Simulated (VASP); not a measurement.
# Shielding tensors and field gradients of KF (Carobbiite)

Aim: NMR shielding tensors and field gradients of KF (Carobbiite). The cell is of the rock-salt type, one of the forms listed for this formula. The start is a cell from a database of measured crystal structures.

Program: VASP 6.6.1. Level of theory: PBE; plane waves and PAW (K_sv, F), in the first sound run; inputs show where later runs differ. Results are calculated unless marked as measured.

## (1) Starting point

The structure is cubic, space group Fm-3m (No. 225). Conventional cell: a = 5.344 Å, b = 5.344 Å, c = 5.344 Å, α = 90.00°, β = 90.00°, γ = 90.00°. K has 6 F at 2.67 Å nearest. F has 6 K at 2.67 Å nearest. Farther neighbours and most contacts between anions are not listed.

Structure file:

```cif
data_structure
_symmetry_space_group_name_H-M 'P 1'
_symmetry_Int_Tables_number 1
_cell_length_a 3.7786
_cell_length_b 3.7786
_cell_length_c 3.7786
_cell_angle_alpha 60.000
_cell_angle_beta 60.000
_cell_angle_gamma 60.000
_cell_volume 38.15
loop_
_atom_site_label
_atom_site_type_symbol
_atom_site_fract_x
_atom_site_fract_y
_atom_site_fract_z
_atom_site_occupancy
K1 K 0.00000 0.00000 0.00000 1
F2 F 0.50000 0.50000 0.50000 1
```

## (2) Ground state

Linear response needs an insulator, so the gap is checked first.

Contents of INCAR:

```
SYSTEM = KF
PREC = Accurate
ENCUT = 520
EDIFF = 1E-07
NELM = 100
ISMEAR = 0
SIGMA = 0.01
LREAL = .FALSE.
ALGO = Normal
GGA = PE
NBANDS = 14
LORBIT = 11
LWAVE = .FALSE.
LCHARG = .FALSE.
KPAR = 4
```

Contents of POSCAR:

```
KF
1.0
    0.0000000000      2.6718500000      2.6718500000
    2.6718500000      0.0000000000      2.6718500000
    2.6718500000      2.6718500000      0.0000000000
K F
1 1
Direct
    0.0000000000      0.0000000000      0.0000000000
    0.5000000000      0.5000000000      0.5000000000
```

Contents of KPOINTS:

```
Automatic mesh
0
Gamma
6 6 6
0 0 0
```

Potentials, in the order of the species: K_sv and F (PBE family, release 64).

Run with:

```
$ mpirun -np 4 vasp_std
```

Output:

```text
[banner, memory and clock lines left out]
running    4 mpi-ranks, on    1 nodes
 distrk:  each k-point on    1 cores,    4 groups
 distr:  one band on    1 cores,    1 groups

 POSCAR found type information on POSCAR K F
 POSCAR found :  2 types and       2 ions
 LDA part: xc-table for (Slater+PW92), standard interpolation
 POSCAR, INCAR and KPOINTS ok, starting setup
 FFT: planning ... GRIDC
 FFT: planning ... GRID_SOFT
 FFT: planning ... GRID
 WAVECAR not read
 entering main loop
       N       E                     dE             d eps       ncg     rms          rms(c)
DAV:   1     0.108700049061E+03    0.10870E+03   -0.83476E+03   448   0.111E+03
DAV:   2    -0.507229800301E+01   -0.11377E+03   -0.10499E+03   586   0.301E+02
DAV:   3    -0.942570932680E+01   -0.43534E+01   -0.43341E+01   564   0.524E+01
DAV:   4    -0.955259113800E+01   -0.12688E+00   -0.12687E+00   634   0.797E+00
DAV:   5    -0.955350350595E+01   -0.91237E-03   -0.91236E-03   552   0.794E-01    0.633E+00
DAV:   6    -0.831989711934E+01    0.12336E+01   -0.37441E+00   484   0.158E+01    0.394E+00
DAV:   7    -0.829130908680E+01    0.28588E-01   -0.79096E-02   542   0.241E+00    0.228E+00
DAV:   8    -0.828790399087E+01    0.34051E-02   -0.54066E-02   502   0.241E+00    0.207E-01
DAV:   9    -0.828939953036E+01   -0.14955E-02   -0.49689E-03   544   0.584E-01    0.120E-01
DAV:  10    -0.828986641439E+01   -0.46688E-03   -0.56999E-04   516   0.207E-01    0.605E-02
DAV:  11    -0.829002149507E+01   -0.15508E-03   -0.17330E-04   460   0.105E-01    0.185E-02
DAV:  12    -0.829001529714E+01    0.61979E-05   -0.25562E-05   574   0.445E-02    0.475E-03
DAV:  13    -0.829001550444E+01   -0.20729E-06   -0.39565E-06   460   0.176E-02    0.265E-03
DAV:  14    -0.829001549949E+01    0.49483E-08   -0.22398E-07   556   0.504E-03
   1 F= -.82900155E+01 E0= -.82900155E+01  d E =-.456023E-38
```

The job ended after 2.2 s (4 MPI ranks of Intel Xeon 6975P-C (Granite Rapids), shared host; peak memory 0.58 GiB; 6.6 s of CPU time).

Lines that name or quote the potential files are left out of all logs, and their timing lines are given in words.

Parts of OUTCAR (step 2):

```text
ion  position               nearest neighbor table
   1  0.000  0.000  0.000-   2 2.67   2 2.67   2 2.67   2 2.67   2 2.67   2 2.67
   2  0.500  0.500  0.500-   1 2.67   1 2.67   1 2.67   1 2.67   1 2.67   1 2.67

  LATTYP: Found a face centered cubic cell.
 ALAT       =     5.3437000000

 Subroutine GETGRP returns: Found 48 space group operations
 (whereof 48 operations were pure point group operations)

The static configuration has the point symmetry O_h .

 Found     16 irreducible k-points:

   k-points           NKPTS =     16   k-points in BZ     NKDIM =     16   number of bands    NBANDS=     14

   dimension x,y,z NGX =    28 NGY =   28 NGZ =   28
   dimension x,y,z NGXF=    56 NGYF=   56 NGZF=   56

   ENCUT  =  520.0 eV  38.22 Ry    6.18 a.u.   7.03  7.03  7.03*2*pi/ulx,y,z

   NELECT =      16.0000    total number of electrons

 k-points in reciprocal lattice and weights: Automatic mesh
   0.00000000  0.00000000  0.00000000       0.005
   0.16666667  0.00000000  0.00000000       0.037
   0.33333333  0.00000000  0.00000000       0.037
   0.50000000  0.00000000  0.00000000       0.019
   0.16666667  0.16666667  0.00000000       0.028
   0.33333333  0.16666667  0.00000000       0.111
   0.50000000  0.16666667  0.00000000       0.111
  -0.33333333  0.16666667  0.00000000       0.111
  -0.16666667  0.16666667  0.00000000       0.056
[...]
-0.33333333  0.33333333  0.16666667       0.111
  -0.33333333  0.50000000  0.16666667       0.056

 average (electrostatic) potential at core
       1 -36.0909       2 -77.9501

 E-fermi :  -2.7158

 k-point     1 :       0.0000    0.0000    0.0000
  band No.  band energies     occupation
    ...
      4     -12.1924      2.00000
      5     -12.1924      2.00000
      6      -2.8046      2.00000
      7      -2.8046      2.00000
      8      -2.8046      2.00000
      9       3.3612      0.00000
     10       7.8747      0.00000
     11       7.8747      0.00000
     12       7.8747      0.00000
     13       9.5466      0.00000
    ...

 k-point     2 :       0.1667    0.0000    0.0000
  band No.  band energies     occupation
    ...
      4     -12.2018      2.00000
      5     -12.2018      2.00000
      6      -3.0369      2.00000
      7      -2.8940      2.00000
      8      -2.8940      2.00000
      9       4.1042      0.00000
     10       7.4935      0.00000
     11       8.2354      0.00000
     12       8.2354      0.00000
     13       9.8034      0.00000
    ...

 k-point     3 :       0.3333    0.0000    0.0000
  band No.  band energies     occupation
    ...
      4     -12.2201      2.00000
      5     -12.2201      2.00000
      6      -3.4266      2.00000
      7      -3.0672      2.00000
      8      -3.0672      2.00000
      9       5.6574      0.00000
     10       7.2796      0.00000
     11       8.9554      0.00000
     12       8.9554      0.00000
     13      10.6309      0.00000
    ...

  Total        0.3377308      0.3377308      0.3377308      0.0000000      0.0000000      0.0000000
  in kB       14.1845349     14.1845349     14.1845349      0.0000000      0.0000000      0.0000000
  external PRESSURE =      14.1845349 kB  Pullay stress =       0.0000000 kB

  energy-cutoff  :      520.00
  volume of cell :       38.15
      direct lattice vectors                 reciprocal lattice vectors
     0.000000000  2.671850000  2.671850000    -0.187136254  0.187136254  0.187136254
     2.671850000  0.000000000  2.671850000     0.187136254 -0.187136254  0.187136254
     2.671850000  2.671850000  0.000000000     0.187136254  0.187136254 -0.187136254

 POSITION                                       TOTAL-FORCE (eV/Angst)
 -----------------------------------------------------------------------------------
      0.00000      0.00000      0.00000         0.000000     -0.000000     -0.000000
      2.67185      2.67185      2.67185        -0.000000      0.000000      0.000000
 -----------------------------------------------------------------------------------
    total drift:                                0.000000      0.000000      0.000000

  FREE ENERGIE OF THE ION-ELECTRON SYSTEM (eV)
  ---------------------------------------------------
  free  energy   TOTEN  =        -8.2900154995 eV

  energy  without entropy=       -8.2900154995  energy(sigma->0) =       -8.29001550

 total charge
# of ion       s       p       d       tot
------------------------------------------
    1        1.958   5.593   0.033   7.584
    2        1.731   4.353   0.000   6.084
--------------------------------------------------
tot          3.689   9.946   0.033  13.668

[... 3 further parts left out ...]
```

The gap is read on the k-mesh alone, so it is an upper bound where the band edges lie off the mesh.

Numbers from this step:

| Property | Result |
| --- | --- |
| free energy (TOTEN) | -8.290 eV |
| Fermi energy | -2.716 eV |
| pressure | 1.418 GPa |
| gap on the k-mesh | 6.166 eV |
| least direct gap on the k-mesh | 6.166 eV |

The cell has a gap of 6.17 eV on this mesh.

[end of part 1 of 3]

[Lines on the potential files, build, host, timing and source positions are cut from VASP's logs without a mark.]

[Logs are printed without paths, hosts, clocks, repeated set-up lines and the standing remarks that a program may print on its own settings, such as how far it seeks lower states.]

[Hosts, paths, dates, database ids (printed as entryN), source tags and the programs' standing remarks are cut or masked in the printed files.]
